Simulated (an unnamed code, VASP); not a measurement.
# Te2Au: VASP beside the unnamed code, part 2 of 2

Wanted: the spread between two codes on one cell, functional and k mesh. The structure shown comes from an earlier run, which isn't shown and may have moved the atoms alone.

VASP 6.6.1 and the unnamed code.

So far: Set-up; the unnamed code: elastic constants, LDA.

### Step 3. VASP: elastic constants, LDA

Level of this step: LDA; plane waves and PAW (Te, Au) (VASP).

The same cell, functional (in two slightly different forms), mesh and smearing now go to VASP, with its own data sets.

Lines of VASP's logs that name or quote its potential files are left out.

Input file INCAR:

```
SYSTEM = Te2Au
PREC = Accurate
ENCUT = 500
EDIFF = 1E-08
NELM = 120
ISMEAR = -1
SIGMA = 1
LREAL = .FALSE.
ALGO = Normal
GGA = PW92
NBANDS = 17
LASPH = .TRUE.
LORBIT = 11
LWAVE = .FALSE.
LCHARG = .FALSE.
ISIF = 3
IBRION = 6
NFREE = 2
POTIM = 0.015
NSW = 1
GGA_COMPAT = .FALSE.
KPAR = 2
```

Input file POSCAR:

```
Te2Au
1.0
    3.6002748955     -2.0810904686     -0.0010866640
    3.6002748955      2.0810904686     -0.0010866640
   -0.0048970871      0.0000000000      5.5315744696
Te Au
2 1
Direct
    0.6667399963      0.6667399963      0.2773043003
    0.3332600037      0.3332600037      0.7226956997
    0.0000000000      0.0000000000      0.0000000000
```

Input file KPOINTS:

```
Automatic mesh
0
Gamma
8 8 6
0 0 0
```

Potentials, in the order of the species: Te and Au (LDA family, release 64).

Run with:

```bash
$ mpirun -np 2 vasp_std
```

Numbers of over 12 decimals in the logs are rounded to 6 here.

The log of the run:

```text
[banner, memory and clock lines left out]
running    2 mpi-ranks, on    1 nodes
 distrk:  each k-point on    1 cores,    2 groups
 distr:  one band on    1 cores,    1 groups

 POSCAR found type information on POSCAR TeAu
 POSCAR found :  2 types and       3 ions
|                                                                             |
|               ----> ADVICE to this user running VASP <----                  |
|                                                                             |
|     You enforced a specific xc type in the INCAR file but a different       |
|     [... a line on the potential file left out ...]
|     I HOPE YOU KNOW WHAT YOU ARE DOING!                                     |
|                                                                             |

 LDA part: xc-table for (Slater(with rela. corr.)+PW92), standard interpolation
 POSCAR, INCAR and KPOINTS ok, starting setup
 FFT: planning ... GRIDC
 FFT: planning ... GRID_SOFT
 FFT: planning ... GRID
 WAVECAR not read
 entering main loop
       N       E                     dE             d eps       ncg     rms          rms(c)
DAV:   1     0.106711524792E+03    0.10671E+03   -0.93235E+03  3892   0.108E+03
DAV:   2    -0.109824995865E+02   -0.11769E+03   -0.11449E+03  4933   0.201E+02
DAV:   3    -0.156904263606E+02   -0.47079E+01   -0.46366E+01  4585   0.413E+01
DAV:   4    -0.157601935352E+02   -0.69767E-01   -0.69469E-01  5355   0.524E+00
DAV:   5    -0.157614529423E+02   -0.12594E-02   -0.12475E-02  4880   0.539E-01    0.131E+01
DAV:   6    -0.151227079539E+02    0.63874E+00   -0.54985E+00  3974   0.231E+01    0.107E+01
DAV:   7    -0.149780957266E+02    0.14461E+00   -0.60795E-01  3943   0.820E+00    0.495E+00
DAV:   8    -0.149703110933E+02    0.77846E-02   -0.90384E-02  4134   0.210E+00    0.118E+00
DAV:   9    -0.149647521840E+02    0.55589E-02   -0.21866E-02  4147   0.150E+00    0.529E-01
DAV:  10    -0.149648806419E+02   -0.12846E-03   -0.12600E-03  4679   0.298E-01    0.251E-01
DAV:  11    -0.149646645028E+02    0.21614E-03   -0.40991E-04  4126   0.199E-01    0.506E-02
DAV:  12    -0.149646619390E+02    0.25638E-05   -0.13312E-04  4513   0.854E-02    0.227E-02
DAV:  13    -0.149646618097E+02    0.12928E-06   -0.90166E-06  4604   0.178E-02    0.281E-02
DAV:  14    -0.149646616106E+02    0.19908E-06   -0.46875E-06  4114   0.565E-03    0.460E-03
[...]
DAV:  24    -0.149646621150E+02   -0.30404E-07   -0.30770E-07  2032   0.133E-05    0.360E-05
DAV:  25    -0.149646621423E+02   -0.27370E-07   -0.26318E-07  2021   0.791E-06    0.300E-05
DAV:  26    -0.149646621638E+02   -0.21492E-07   -0.22371E-07  2021   0.878E-06    0.304E-05
DAV:  27    -0.149646621836E+02   -0.19801E-07   -0.19009E-07  1994   0.966E-06    0.260E-05
DAV:  28    -0.149646621991E+02   -0.15449E-07   -0.16079E-07  1986   0.454E-06    0.271E-05
DAV:  29    -0.149646622128E+02   -0.13699E-07   -0.13595E-07  1982   0.397E-06    0.267E-05
DAV:  30    -0.149646622244E+02   -0.11662E-07   -0.11457E-07  1980   0.198E-06    0.285E-05
DAV:  31    -0.149646622343E+02   -0.98146E-08   -0.96527E-08  1972   0.483E-06
   1 F= -.14964662E+02 E0= -.12186916E+02  d E =-.555549E+01
[... from here on, the cycles between the ionic steps are left out ...]
  17 F= -.14964433E+02 E0= -.12186735E+02  d E =-.555540E+01
  18 F= -.14964401E+02 E0= -.12182897E+02  d E =-.556301E+01
  19 F= -.14964108E+02 E0= -.12190167E+02  d E =-.554788E+01
  20 F= -.14964233E+02 E0= -.12186454E+02  d E =-.555556E+01
  21 F= -.14964233E+02 E0= -.12186454E+02  d E =-.555556E+01
  22 F= -.14964232E+02 E0= -.12186452E+02  d E =-.555556E+01
  23 F= -.14964232E+02 E0= -.12186453E+02  d E =-.555556E+01
  24 F= -.14964269E+02 E0= -.12186460E+02  d E =-.555562E+01
 Finite differences progress:
  Degree of freedom:  12/ 12
  Displacement:        1/  2
  Total:              23/ 24
 bond charge predicted
       N       E                     dE             d eps       ncg     rms          rms(c)
DAV:   1    -0.149594241574E+02    0.48453E-02   -0.57309E+00  3885   0.126E+01    0.398E-01
DAV:   2    -0.149648602326E+02   -0.54361E-02   -0.55172E-02  4504   0.174E+00    0.129E-01
DAV:   3    -0.149644614850E+02    0.39875E-03   -0.13071E-03  4971   0.239E-01    0.877E-02
DAV:   4    -0.149642727443E+02    0.18874E-03   -0.82022E-04  4323   0.152E-01    0.250E-02
DAV:   5    -0.149642701132E+02    0.26311E-05   -0.20667E-05  4363   0.309E-02    0.107E-02
DAV:   6    -0.149642695373E+02    0.57594E-06   -0.21349E-06  4705   0.103E-02    0.480E-03
DAV:   7    -0.149642694926E+02    0.44654E-07   -0.34596E-07  4695   0.403E-03    0.104E-03
DAV:   8    -0.149642694929E+02   -0.26921E-09   -0.11430E-07  4521   0.168E-03    0.565E-04
DAV:   9    -0.149642694889E+02    0.40516E-08   -0.13112E-08  2116   0.631E-04
  25 F= -.14964269E+02 E0= -.12186460E+02  d E =-.555562E+01
 Finite differences progress:
  Degree of freedom:  12/ 12
  Displacement:        2/  2
  Total:              24/ 24
```

From OUTCAR (step 3):

```text
ion  position               nearest neighbor table
   1  0.667  0.667  0.277-   3 2.85   3 2.85   3 2.85   2 3.44   2 3.44   2 3.44
   2  0.333  0.333  0.723-   3 2.85   3 2.85   3 2.85   1 3.44   1 3.44   1 3.44
   3  0.000  0.000  0.000-   1 2.85   2 2.85   1 2.85   1 2.85   2 2.85   2 2.85

  LATTYP: Found a base centered monoclinic cell.
 ALAT       =     7.2005501190
 B/A-ratio  =     0.5780365206
 C/A-ratio  =     0.7682158371
 COS(beta)  =    -0.0011871247

 Subroutine GETGRP returns: Found  4 space group operations
 (whereof  4 operations were pure point group operations)

The static configuration has the point symmetry C_2h.

 Found    114 irreducible k-points:

   k-points           NKPTS =    114   k-points in BZ     NKDIM =    114   number of bands    NBANDS=     17

   dimension x,y,z NGX =    30 NGY =   30 NGZ =   40
   dimension x,y,z NGXF=    60 NGYF=   60 NGZF=   80

   ENCUT  =  500.0 eV  36.75 Ry    6.06 a.u.   7.58  7.58 10.09*2*pi/ulx,y,z

   NELECT =      23.0000    total number of electrons

 k-points in reciprocal lattice and weights: Automatic mesh
   0.00000000  0.00000000  0.00000000       0.003
   0.12500000  0.00000000  0.00000000       0.010
   0.25000000  0.00000000  0.00000000       0.010
   0.37500000 -0.00000000  0.00000000       0.010
   0.50000000  0.00000000  0.00000000       0.005
   0.12500000  0.12500000  0.00000000       0.005
   0.25000000  0.12500000  0.00000000       0.010
   0.37500000  0.12500000  0.00000000       0.010
   0.50000000  0.12500000 -0.00000000       0.010
[...]
16      12.6183      0.00640
     17      12.6294      0.00633

 k-point     2 :       0.1250    0.0000    0.0000
  band No.  band energies     occupation
    ...
      8       2.9222      1.96239
      9       5.1590      1.69573
     10       5.7997      1.49194
     11       6.3505      1.25730
     12       7.4510      0.72061
     13       8.2717      0.39731
     14      10.3478      0.06030
     15      10.6141      0.04653
     16      12.2050      0.00966
     17      12.8414      0.00512

 k-point     3 :       0.2500    0.0000    0.0000
  band No.  band energies     occupation
    ...
      9       3.9364      1.89963
     10       4.9612      1.74331
     11       5.2556      1.66995
     12       7.7960      0.57030
     13       7.9435      0.51211
     14      10.2799      0.06441
     15      11.4662      0.02012
     16      12.8763      0.00495
     17      12.8913      0.00487

 k-point     4 :       0.3750   -0.0000    0.0000
  band No.  band energies     occupation
    ...
      8       2.6880      1.97013
      9       3.6989      1.92000
     10       4.1937      1.87206
     11       4.2769      1.86172
     12       6.6088      1.13325
     13       8.2137      0.41609
     14      10.0740      0.07855
     15      11.4858      0.01973
     16      12.0553      0.01121
     17      12.4865      0.00730

  Total        0.0185642      0.0080871      0.0111919      0.0000000      0.0000000      0.0046056
  in kB        0.3588246      0.1563134      0.2163260      0.0000000      0.0000000      0.0890210
  external PRESSURE =       0.2438213 kB  Pullay stress =       0.0000000 kB

  energy-cutoff  :      500.00
  volume of cell :       82.89
      direct lattice vectors                 reciprocal lattice vectors
     3.600274896 -2.081090469 -0.001086664     0.138878321 -0.240258656  0.000122949
     3.600274896  2.081090469 -0.001086664     0.138878321  0.240258656  0.000122949
    -0.004897087  0.000000000  5.531574470     0.000054565  0.000000000  0.180780404

 POSITION                                       TOTAL-FORCE (eV/Angst)
 -----------------------------------------------------------------------------------
      4.79954      0.00000      1.53248         0.000007      0.000000     -0.016551
      2.39612      0.00000      3.99692         0.000036      0.000000     -0.036268
      0.00000      0.00000     -0.01500        -0.000042      0.000000      0.052819
 -----------------------------------------------------------------------------------
    total drift:                                0.000000      0.000001      0.000112

  FREE ENERGIE OF THE ION-ELECTRON SYSTEM (eV)
  ---------------------------------------------------
  free  energy   TOTEN  =       -14.9642694889 eV

  energy  without entropy=       -9.4086499928  energy(sigma->0) =      -12.18645974

  SYMMETRIZED ELASTIC MODULI (kBar)
 Direction    XX          YY          ZZ          XY          YZ          ZX
 --------------------------------------------------------------------------------
 XX         787.7187    443.1461    465.5207      0.0000      0.0000    -97.0720
 YY         443.1461    788.6927    465.9536      0.0000      0.0000     95.9855
 ZZ         465.5207    465.9536    579.4262      0.0000      0.0000      0.4721
 XY           0.0000      0.0000      0.0000    172.5876     96.4372      0.0000
 YZ           0.0000      0.0000      0.0000     96.4372    196.0631      0.0000
 ZX         -97.0720     95.9855      0.4721      0.0000      0.0000    195.8678
 --------------------------------------------------------------------------------

 Eigenvectors and eigenvalues of the dynamical matrix
 ----------------------------------------------------

   1 f  =    3.247233 THz    20.402965 2PiTHz  108.316027 cm-1    13.429470 meV
             X         Y         Z           dx          dy          dz
      4.799537  0.000000  1.532480    -0.001266   -0.000000   -0.707106
      2.396116  0.000000  3.996921     0.001266    0.000000    0.707106
      0.000000  0.000000  0.000000     0.000000    0.000000    0.000000

   2 f  =    2.899057 THz    18.215311 2PiTHz   96.702125 cm-1    11.989530 meV
             X         Y         Z           dx          dy          dz
      4.799537  0.000000  1.532480     0.000000   -0.466464   -0.000000
      2.396116  0.000000  3.996921     0.000000   -0.466464   -0.000000
      0.000000  0.000000  0.000000    -0.000000    0.751547    0.000000

   3 f  =    2.897329 THz    18.204452 2PiTHz   96.644477 cm-1    11.982383 meV
             X         Y         Z           dx          dy          dz
      4.799537  0.000000  1.532480     0.466492    0.000000   -0.005246
      2.396116  0.000000  3.996921     0.466492    0.000000   -0.005246
      0.000000  0.000000  0.000000    -0.751428   -0.000000    0.008457

   4 f  =    2.781308 THz    17.475475 2PiTHz   92.774454 cm-1    11.502561 meV
             X         Y         Z           dx          dy          dz
      4.799537  0.000000  1.532480     0.005249   -0.000000    0.466468
      2.396116  0.000000  3.996921     0.005249   -0.000000    0.466468
      0.000000  0.000000  0.000000    -0.008453    0.000000   -0.751458

   5 f  =    2.033300 THz    12.775599 2PiTHz   67.823581 cm-1     8.409049 meV
             X         Y         Z           dx          dy          dz
      4.799537  0.000000  1.532480    -0.000000    0.707107    0.000000
      2.396116  0.000000  3.996921     0.000000   -0.707107   -0.000000
      0.000000  0.000000  0.000000    -0.000000   -0.000000    0.000000

   6 f  =    2.032711 THz    12.771900 2PiTHz   67.803939 cm-1     8.406613 meV
             X         Y         Z           dx          dy          dz
      4.799537  0.000000  1.532480     0.707106    0.000000   -0.001266
      2.396116  0.000000  3.996921    -0.707106   -0.000000    0.001266
      0.000000  0.000000  0.000000    -0.000000    0.000000   -0.000000

   7 f/i=    0.000939 THz     0.005897 2PiTHz    0.031305 cm-1     0.003881 meV
             X         Y         Z           dx          dy          dz
      4.799537  0.000000  1.532480    -0.529227   -0.000000   -0.047720
      2.396116  0.000000  3.996921    -0.529227   -0.000000   -0.047720
      0.000000  0.000000  0.000000    -0.657095   -0.000000   -0.059247

   8 f/i=    0.001028 THz     0.006462 2PiTHz    0.034304 cm-1     0.004253 meV
             X         Y         Z           dx          dy          dz
      4.799537  0.000000  1.532480     0.047721    0.000000   -0.529248
      2.396116  0.000000  3.996921     0.047721    0.000000   -0.529248
      0.000000  0.000000  0.000000     0.059246    0.000000   -0.657061

   9 f/i=    0.001251 THz     0.007858 2PiTHz    0.041717 cm-1     0.005172 meV
             X         Y         Z           dx          dy          dz
      4.799537  0.000000  1.532480     0.000000   -0.531424   -0.000000
      2.396116  0.000000  3.996921     0.000000   -0.531424   -0.000000
      0.000000  0.000000  0.000000     0.000000   -0.659680   -0.000000

 ELASTIC MODULI CONTR FROM IONIC RELAXATION (kBar)
 Direction    XX          YY          ZZ          XY          YZ          ZX
 --------------------------------------------------------------------------------
 XX        -121.5692   -112.4859   -137.6358     -0.0000     -0.0000     13.1113
 YY        -112.4859   -120.4844   -137.0874     -0.0000     -0.0000    -12.0310
 ZZ        -137.6358   -137.0874   -161.6037     -0.0000     -0.0000      0.5033
 XY          -0.0000     -0.0000     -0.0000     -4.2112    -12.3579      0.0000
 YZ          -0.0000     -0.0000     -0.0000    -12.3579    -36.2649      0.0000
 ZX          13.1113    -12.0310      0.5033      0.0000      0.0000    -37.0068
 --------------------------------------------------------------------------------

 TOTAL ELASTIC MODULI (kBar)
 Direction    XX          YY          ZZ          XY          YZ          ZX
 --------------------------------------------------------------------------------
 XX         666.1495    330.6602    327.8849     -0.0000     -0.0000    -83.9607
 YY         330.6602    668.2083    328.8661     -0.0000     -0.0000     83.9546
 ZZ         327.8849    328.8661    417.8225     -0.0000     -0.0000      0.9755
 XY          -0.0000     -0.0000     -0.0000    168.3764     84.0793      0.0000
 YZ          -0.0000     -0.0000     -0.0000     84.0793    159.7982      0.0000
 ZX         -83.9607     83.9546      0.9755      0.0000      0.0000    158.8609
 --------------------------------------------------------------------------------

 total charge
# of ion       s       p       d       tot
------------------------------------------
    1        1.420   1.822   0.052   3.294
    2        1.420   1.822   0.052   3.294
    3        0.627   0.368   8.636   9.631
--------------------------------------------------
tot          3.467   4.011   8.740  16.218

[... 2 further parts left out ...]
```

CONTCAR:

```
Te2Au
   1.00000000000000
     3.6002748955000001   -2.0810904685999998   -0.0010866640000000
     3.6002748955000001    2.0810904685999998   -0.0010866640000000
    -0.0048970871000000    0.0000000000000000    5.5315744695999998
  Te              Au
     2     1
Direct
     0.6667399963000022    0.6667399963000022    0.2773043003000026
     0.3332600036999978    0.3332600036999978    0.7226956996999974
    -0.0000018442287254   -0.0000018442287254   -0.0027117060595586
```

This run has no spin polarisation. Its electron count is odd, so without a moment it is a metal by construction. The last energy, forces, stress and levels in OUTCAR belong to the last displaced cell, not to the cell of POSCAR. The k-mesh is coarse for a metal.

Levels, forces or a CONTCAR printed for this step are those of its last displaced cell, not of the structure at rest.

### Step 4. Comparison

Known differences besides the potentials themselves: the data sets hold 51 valence electrons in the unnamed code (on its default PAW (the set named soft_2) files) and 23 in VASP; the cutoff is 420 eV in the unnamed code and 500 eV in VASP; VASP's log shows a relativistic correction to its local exchange, the unnamed code's none; VASP takes each elastic constant from one size of strain, the unnamed code from those that its log lists. Total energies have different zeros and are not compared.

The two programs side by side:

```tsv
quantity	unnamed code	VASP	difference
C11 (GPa)	66.7	66.6	+0.07 %
C22 (GPa)	66.8	66.8	-0.03 %
C33 (GPa)	41.9	41.8	+0.20 %
C12 (GPa)	33.1	33.1	+0.02 %
C13 (GPa)	32.8	32.8	+0.07 %
C23 (GPa)	32.9	32.9	-0.06 %
C44 (GPa)	16.1	16.0	+0.86 %
C55 (GPa)	16.0	15.9	+0.82 %
C66 (GPa)	16.9	16.8	+0.25 %
```

### Step 5. Outcome

```yaml
difference_in_c44_elastic_constants_lda: 0.86 %
```

**Reading.** The difference in C44 is 0.86 % (elastic constants, LDA), within the 5 % picked in this series as the mark of a large difference. The data sets hold unlike numbers of valence electrons (51 in the unnamed code and 23 in VASP), so part of the differences may come from the potentials. How closely two codes agree says nothing of how well the functional describes the real material.

[Lines on the potential files, build, host, timing and source positions are cut from VASP's logs without a mark.]

[Logs are printed without paths, hosts, clocks, repeated set-up lines and the standing remarks that a program may print on its own settings, such as how far it seeks lower states.]

[Hosts, paths, dates, database ids (printed as entryN), source tags and the programs' standing remarks are cut or masked in the printed files.]

[VASP runs that did not converge can be left out without a line of their own.]
